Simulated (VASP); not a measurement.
# Si30O (a cell with a defect) in VASP: single point with PBE

Aim: the single point of Si30O (a cell with a defect) with PBE.

All numbers are computed with VASP 6.6.1; they aren't measurements. Logs are shortened: lines on timing, memory, paths and dates and some standing lists are left out, and cuts for length are marked.

**1. The cell of the first run**

The cell holds a defect, 31 atoms: a = 9.474 Å, b = 9.474 Å, c = 9.474 Å, α = 109.47°, β = 109.47°, γ = 109.47°.

**2. Single point, PBE**

The input, INCAR:

```
SYSTEM = Si30O
PREC = Accurate ; ENCUT = 520
EDIFF = 1E-6 ; ISMEAR = -1
SIGMA = 0.01 ; LREAL = Auto
LASPH = .True. ; NELM = 120
ALGO = Normal ; ISIF = 2
LWAVE = .False. ; LCHARG = .False.
GGA = PE ; NELECT = 128.0
NBANDS = 84 ; GGA_COMPAT = .False.
```

The input, KPOINTS:

```
Automatic mesh
0
Gamma
  1 1 1
  0.25 0.25 0.25
```

The input, POSCAR:

```
Si30O
1.0
   -5.4697269700      5.4697269700      5.4697269700
    5.4697269700     -5.4697269700      5.4697269700
    5.4697269700      5.4697269700     -5.4697269700
Si O
30 1
Direct
   -0.0015094737      0.0022821117      0.2494637907
    0.0039974417      0.2528317309      0.0126526778
    0.0000925662      0.5070352533      0.7516303719
    0.0011058444      0.7549733117      0.5092915398
    0.2459937725     -0.0027621299     -0.0013288165
    0.2506962891      0.2663140006      0.7411686450
    0.2519454979      0.7434874724      0.2713809230
    0.5036055042      0.0176635929      0.7563989438
    0.4977815777      0.2640147300      0.4742590964
    0.4992300624      0.4737353477      0.2572755828
    0.4994732913      0.7530146187      0.0063349991
    0.7488521994      0.0016754166      0.5066772393
    0.7673191475      0.2526029092      0.2545344719
    0.7503270160      0.5057960030      0.0007523977
    0.7267471158      0.7389549228      0.7397780236
    0.0005227834      0.0050152617      0.5016073154
    0.0318276980      0.2721680219      0.2823839853
    0.0039497452      0.5023806873      0.0076619384
   -0.0149814159      0.7534582183      0.7538327149
    0.2487956510     -0.0046379617      0.2540065042
    0.2473011723      0.2502039590     -0.0072704981
    0.2491349576      0.5230905779      0.7334446697
    0.2560185473      0.7485657326      0.5363744848
    0.5059218643      0.0105040259      0.0094964487
    0.5017550373      0.2671199440      0.7364353197
    0.4992066062      0.7367412689      0.2629251603
    0.7512495694      0.0028207600      0.7601764768
    0.7500247441      0.2523007084      0.4992214990
    0.7550720930      0.4992166859      0.2525166577
    0.7496949019      0.7556047163      0.0008238014
    0.4733089665      0.3925169052      0.3882395600
```

Potentials or basis: VASP PAW PBE potentials, release 64 (Si, O).

Launch:

```bash
> cat potpaw_PBE.64/Si/POTCAR potpaw_PBE.64/O/POTCAR > POTCAR
> mpirun -np 1 vasp_std > vasp.out
```

OUTCAR:

```text
SYSTEM = Si30O
   PREC = Accurate
   ENCUT = 520
   EDIFF = 1E-6
   ISMEAR = -1
   LREAL = Auto
   LASPH = .True.
   NELM = 120
   ISIF = 2
   GGA = PE
   NELECT = 128.0

 ion  position               nearest neighbor table
   1  0.998  0.002  0.249-  30 2.35  17 2.37  16 2.37  20 2.38
   2  0.004  0.253  0.013-  18 2.38  21 2.38  27 2.39  17 2.42
   3  0.000  0.507  0.752-  19 2.38  22 2.38  28 2.39  18 2.43
   4  0.001  0.755  0.509-  23 2.37  19 2.38  16 2.40  29 2.40
   5  0.246  0.997  0.999-  19 2.37  24 2.39  21 2.41  20 2.42
   6  0.251  0.266  0.741-  16 2.38  25 2.39  21 2.45  22 2.46
   7  0.252  0.743  0.271-  18 2.38  26 2.39  20 2.46  23 2.48
   8  0.504  0.018  0.756-  23 2.36  27 2.39  24 2.41  25 2.44
   9  0.498  0.264  0.474-  31 1.71  20 2.36  28 2.37  25 2.46
  10  0.499  0.474  0.257-  31 1.70  21 2.36  29 2.37  26 2.47
  11  0.499  0.753  0.006-  30 2.38  22 2.40  24 2.41  26 2.49
  12  0.749  0.002  0.507-  27 2.39  16 2.39  28 2.40  26 2.40
  13  0.767  0.253  0.255-  17 2.37  24 2.37  28 2.38  29 2.38
  14  0.750  0.506  0.001-  30 2.37  25 2.38  29 2.39  18 2.39
  15  0.727  0.739  0.740-  30 2.36  19 2.36  27 2.37
  16  0.001  0.005  0.502-   1 2.37   6 2.38  12 2.39   4 2.40
  17  0.032  0.272  0.282-   1 2.37  13 2.37   2 2.42
  18  0.004  0.502  0.008-   2 2.38   7 2.38  14 2.39   3 2.43
  19  0.985  0.753  0.754-  15 2.36   5 2.37   4 2.38   3 2.38
  20  0.249  0.995  0.254-   9 2.36   1 2.38   5 2.42   7 2.46
  21  0.247  0.250  0.993-  10 2.36   2 2.38   5 2.41   6 2.45
  22  0.249  0.523  0.733-   3 2.38  11 2.40   6 2.46
  23  0.256  0.749  0.536-   8 2.36   4 2.37   7 2.48
  24  0.506  0.011  0.009-  13 2.37   5 2.39  11 2.41   8 2.41
  25  0.502  0.267  0.736-  14 2.38   6 2.39   8 2.44   9 2.46
  26  0.499  0.737  0.263-   7 2.39  12 2.40  10 2.47  11 2.49
  27  0.751  0.003  0.760-  15 2.37   2 2.39   8 2.39  12 2.39
  28  0.750  0.252  0.499-   9 2.37  13 2.38   3 2.39  12 2.40
  29  0.755  0.499  0.253-  10 2.37  13 2.38  14 2.39   4 2.40
  30  0.750  0.756  0.001-   1 2.35  15 2.36  14 2.37  11 2.38
  31  0.473  0.393  0.388-  10 1.70   9 1.71

  LATTYP: Found a body centered cubic cell.
 ALAT       =    10.9394539400

  Lattice vectors:

 A1 = (  -5.4697269700,   5.4697269700,   5.4697269700)
 A2 = (   5.4697269700,  -5.4697269700,   5.4697269700)
 A3 = (   5.4697269700,   5.4697269700,  -5.4697269700)

Analysis of symmetry for initial positions (statically):
=====================================================================
 Subroutine PRICEL returns:
 Original cell was already a primitive cell.

 Routine SETGRP: Setting up the symmetry group for a
 body centered cubic supercell.

 Subroutine GETGRP returns: Found  1 space group operations
 (whereof  1 operations were pure point group operations)
 out of a pool of 48 trial point group operations.

The static configuration has the point symmetry C_1 .

Analysis of symmetry for dynamics (positions and initial velocities):
=====================================================================
 Subroutine PRICEL returns:
 Original cell was already a primitive cell.

 Routine SETGRP: Setting up the symmetry group for a
 body centered cubic supercell.

 Subroutine GETGRP returns: Found  1 space group operations
 (whereof  1 operations were pure point group operations)
 out of a pool of 48 trial point group operations.

The dynamic configuration has the point symmetry C_1 .

 Subroutine INISYM returns: Found  1 space group operations
 (whereof  1 operations are pure point group operations),
 and found     1 'primitive' translations

----------------------------------------------------------------------------------------

                                     Primitive cell

  volume of cell :     654.5713

  direct lattice vectors                    reciprocal lattice vectors
    -5.469726970  5.469726970  5.469726970     0.000000000  0.091412241  0.091412241
     5.469726970 -5.469726970  5.469726970     0.091412241  0.000000000  0.091412241
     5.469726970  5.469726970 -5.469726970     0.091412241  0.091412241  0.000000000

  length of vectors
     9.473845016  9.473845016  9.473845016     0.129276431  0.129276431  0.129276431

  position of ions in fractional coordinates (direct lattice)
     0.998490526  0.002282112  0.249463791
     0.003997442  0.252831731  0.012652678
     0.000092566  0.507035253  0.751630372
     0.001105844  0.754973312  0.509291540
     0.245993773  0.997237870  0.998671184
     0.250696289  0.266314001  0.741168645
[... 23 lines left out ...]
     0.749694902  0.755604716  0.000823801
     0.473308966  0.392516905  0.388239560

  ion indices of the primitive-cell ions
   primitive index   ion index
                 1           1
                 2           2
                 3           3
                 4           4
                 5           5
                 6           6
[... 23 lines left out ...]
                30          30
                31          31

----------------------------------------------------------------------------------------

 KPOINTS: Automatic mesh

Automatic generation of k-mesh.
 Grid dimensions read from file:
 generate k-points for:    1    1    1

 Generating k-lattice:

  Cartesian coordinates                     Fractional coordinates (reciprocal lattice)
     0.000000000  0.091412241  0.091412241     1.000000000  0.000000000  0.000000000
     0.091412241  0.000000000  0.091412241     0.000000000  1.000000000  0.000000000
     0.091412241  0.091412241  0.000000000     0.000000000  0.000000000  1.000000000

  Length of vectors
     0.129276431  0.129276431  0.129276431

  Shift w.r.t. Gamma in fractional coordinates (k-lattice)
     0.250000000  0.250000000  0.250000000

 Subroutine IBZKPT returns following result:
 ===========================================

 Found      1 irreducible k-points:

 Following reciprocal coordinates:
            Coordinates               Weight
  0.250000  0.250000  0.250000      2.000000
   k-points           NKPTS =      1   k-points in BZ     NKDIM =      1   number of bands    NBANDS=     84
   number of dos      NEDOS =    301   number of ions     NIONS =     31
   total plane-waves  NPLWV = 343000
   dimension x,y,z NGX =    70 NGY =   70 NGZ =   70
   dimension x,y,z NGXF=   140 NGYF=  140 NGZF=  140
   ions per type =              30   1
   NGX,Y,Z   is equivalent  to a cutoff of  12.28, 12.28, 12.28 a.u.
   NGXF,Y,Z  is equivalent  to a cutoff of  24.57, 24.57, 24.57 a.u.
 SYSTEM =  Si30O
   PREC   = accura    normal or accurate (medium, high low for compatibility)
   ISTART =      0    job   : 0-new  1-cont  2-samecut
   ICHARG =      2    charge: 1-file 2-atom 10-const
   ISPIN  =      1    spin polarized calculation?
   LNONCOLLINEAR =      F non collinear calculations
   LSORBIT =      F    spin-orbit coupling
   LASPH  =      T    aspherical Exc in radial PAW
   ENCUT  =  520.0 eV  38.22 Ry    6.18 a.u.  17.62 17.62 17.62*2*pi/ulx,y,z
   NELM   =    120;   NELMIN=  2; NELMDL= -5     # of ELM steps
   EDIFF  = 0.1E-05   stopping-criterion for ELM
   LREAL  =      T    real-space projection
   EDIFFG = 0.1E-04   stopping-criterion for IOM
   NSW    =      0    number of steps for IOM
   IBRION =     -1    ionic relax: 0-MD 1-quasi-New 2-CG
   NFREE  =      0    steps in history (QN), initial steepest desc. (CG)
   ISIF   =      2    stress and relaxation
   ISYM   =      2    0-nonsym 1-usesym 2-fastsym
   POTIM  = 0.5000    time-step for ionic-motion
   TEBEG  =    0.0;   TEEND  =   0.0 temperature during run
   PSTRESS=    0.0 pullay stress
   NELECT =     128.0000    total number of electrons
   NUPDOWN=      -1.0000    fix difference up-down
   EMIN   =  10.00;   EMAX   =-10.00  energy-range for DOS
   EFERMI =   0.00;   METHOD = LEGACY
   ISMEAR =    -1;   SIGMA  =   0.01  broadening in eV -4-tet -1-fermi 0-gaus
   EFERMI_NEDOS =   21; number of points for ismear=-14 and -15
   IALGO  =     38    algorithm
   IMIX   =      4    mixing-type and parameters
     AMIX     =   0.40;   BMIX     =  1.00
     AMIX_MAG =   1.60;   BMIX_MAG =  1.00
  volume/ion in A,a.u.               =      21.12       142.49
  Fermi-wavevector in a.u.,A,eV,Ry     =   0.950224  1.795662 12.285041  0.902925
  Thomas-Fermi vector in A             =   2.078580
   LORBIT       =      0    0 simple, 1 ext, 2 COOP (PROOUT), +10 PAW based schemes
   GGA     = PE    functional components
   LHFCALC =     F    Hartree Fock is set to
   AEXX    =    0.0000 exact exchange contribution
   IVDW    =     0    specifies the selected vdW correction
   LEPSILON=     F    determine dielectric tensor
   LRPA    =     F    only Hartree local field effects (RPA)
 non-spin polarized calculation
  energy-cutoff  :      520.00
  volume of cell :      654.57
 maximum number of plane-waves:     17604
 NGX is ok and might be reduce to    70
   NGX = 35   NGY = 35   NGZ = 35

 number of electron     128.0000000 magnetization

 Free energy of the ion-electron system (eV)
  ---------------------------------------------------
  ext. energy  EPLUGINS =         0.00000000
  ---------------------------------------------------
  free energy    TOTEN  =      -153.62106574 eV

  energy without entropy =     -153.62088624  energy(sigma->0) =     -153.62097599

 E-fermi :   5.5456     XC(G=0):  -9.2018

 val. band max:        5.4700450337   @ k =   0.2500   0.2500   0.2500
 cond. band min:       5.6210882013   @ k =   0.2500   0.2500   0.2500
 fundamental gap:      0.1510431676
 Fermi energy:         5.5455666173

 k-point     1 :       0.2500    0.2500    0.2500
  band No.  band energies     occupation
      1     -14.8920      2.00000
      2      -5.9032      2.00000
      3      -5.7919      2.00000
      4      -5.7479      2.00000
      5      -5.3124      2.00000
      6      -4.8799      2.00000
[... 68 lines left out ...]
     75       6.9758      0.00000
     76       6.9929      0.00000
 [bands above 76 left out]

------------------------ aborting loop because EDIFF is reached ----------------------------------------

  FORCE on cell =-STRESS in cart. coord.  units (eV):
  Direction    XX          YY          ZZ          XY          YZ          ZX
  --------------------------------------------------------------------------------------
  -------------------------------------------------------------------------------------
  Total       16.9021489      1.7751981      5.3531641     -0.4909067     11.7648919      3.5696420
  in kB       41.3709572      4.3451069     13.1028028     -1.2015798     28.7966247      8.7373212
  external PRESSURE =      19.6062890 kB  Pullay stress =       0.0000000 kB

 VOLUME and BASIS-vectors are now :
 -----------------------------------------------------------------------------
  energy-cutoff  :      520.00
  volume of cell :      654.57
      direct lattice vectors                 reciprocal lattice vectors
    -5.469726970  5.469726970  5.469726970     0.000000000  0.091412241  0.091412241
     5.469726970 -5.469726970  5.469726970     0.091412241  0.000000000  0.091412241
     5.469726970  5.469726970 -5.469726970     0.091412241  0.091412241  0.000000000

 POSITION                                       TOTAL-FORCE (eV/Angst)
 -----------------------------------------------------------------------------------
     -4.08449      6.81349      4.10945         0.006108      0.006584     -0.001844
      1.43026     -1.29185      1.33558         0.004323     -0.002463      0.000598
      6.88405      1.33837     -1.33736         0.006320      0.001683     -0.005012
      6.90913     -1.33776      1.34986         0.009228     -0.004438     -0.007059
      9.57156      1.35336      1.33768        -0.004050     -0.003193      0.000013
      4.13941      3.96857     -1.22609        -0.002512     -0.002041     -0.005866
[... 23 lines left out ...]
      0.03683     -0.02782      8.22907         0.006767     -0.003388      0.007112
      1.68165      2.56547      2.61227         0.009773      0.020908      0.011357
 -----------------------------------------------------------------------------------
    total drift:                                0.006223     -0.005164      0.004770

  FREE ENERGIE OF THE ION-ELECTRON SYSTEM (eV)
  ---------------------------------------------------
  free  energy   TOTEN  =      -153.6210657356 eV

  energy  without entropy=     -153.6208862373  energy(sigma->0) =     -153.62097599
```

It took 3.4 min on 1 thread of Intel Xeon (Emerald Rapids), shared host; peak memory 0.68 GiB.

What came out:

| Property | Result |
| --- | --- |
| Free energy | -153.6211 eV |
| Largest force | 0.049 eV/Å |

Forces on the atoms (eV/Å):
```
Si   0.006  0.007 -0.002
Si   0.004 -0.002  0.001
Si   0.006  0.002 -0.005
Si   0.009 -0.004 -0.007
Si  -0.004 -0.003  0.000
Si  -0.003 -0.002 -0.006
Si   0.000 -0.001 -0.002
Si   0.000  0.001 -0.005
Si  -0.003  0.027 -0.033
Si  -0.007 -0.035  0.033
Si   0.004  0.003 -0.005
Si  -0.004  0.000  0.000
Si   0.003 -0.002 -0.001
Si  -0.008  0.001  0.004
Si   0.002  0.008  0.002
Si  -0.003  0.006  0.005
Si  -0.005 -0.007 -0.003
Si   0.000  0.001  0.001
Si  -0.003 -0.008 -0.012
Si  -0.002  0.004 -0.003
Si  -0.004 -0.004  0.008
Si  -0.004 -0.007  0.009
Si  -0.009 -0.006  0.002
Si   0.002  0.006  0.003
Si   0.007  0.000 -0.002
Si   0.003 -0.002  0.002
Si  -0.002  0.001 -0.003
Si   0.000 -0.003  0.003
Si  -0.003  0.005 -0.001
Si   0.007 -0.003  0.007
O    0.010  0.021  0.011
```

Levels at points of the mesh, in eV from the Fermi level:
```
           k point  band 60  band 61  band 62  band 63  band 64  band 65  band 66  band 67  band 68  band 69
(0.25, 0.25, 0.25)    -1.18    -1.03    -0.98    -0.59    -0.08     0.08     0.80     1.05     1.08     1.11
```

Caveat: the k points lie up to 0.81 Å⁻¹ apart, too coarse for converged energies, forces and pressures; the cell carries a net charge on a neutralising background, which shifts energy and pressure; the cell is charged against a uniform background, so pressure and absolute levels hang on convention.
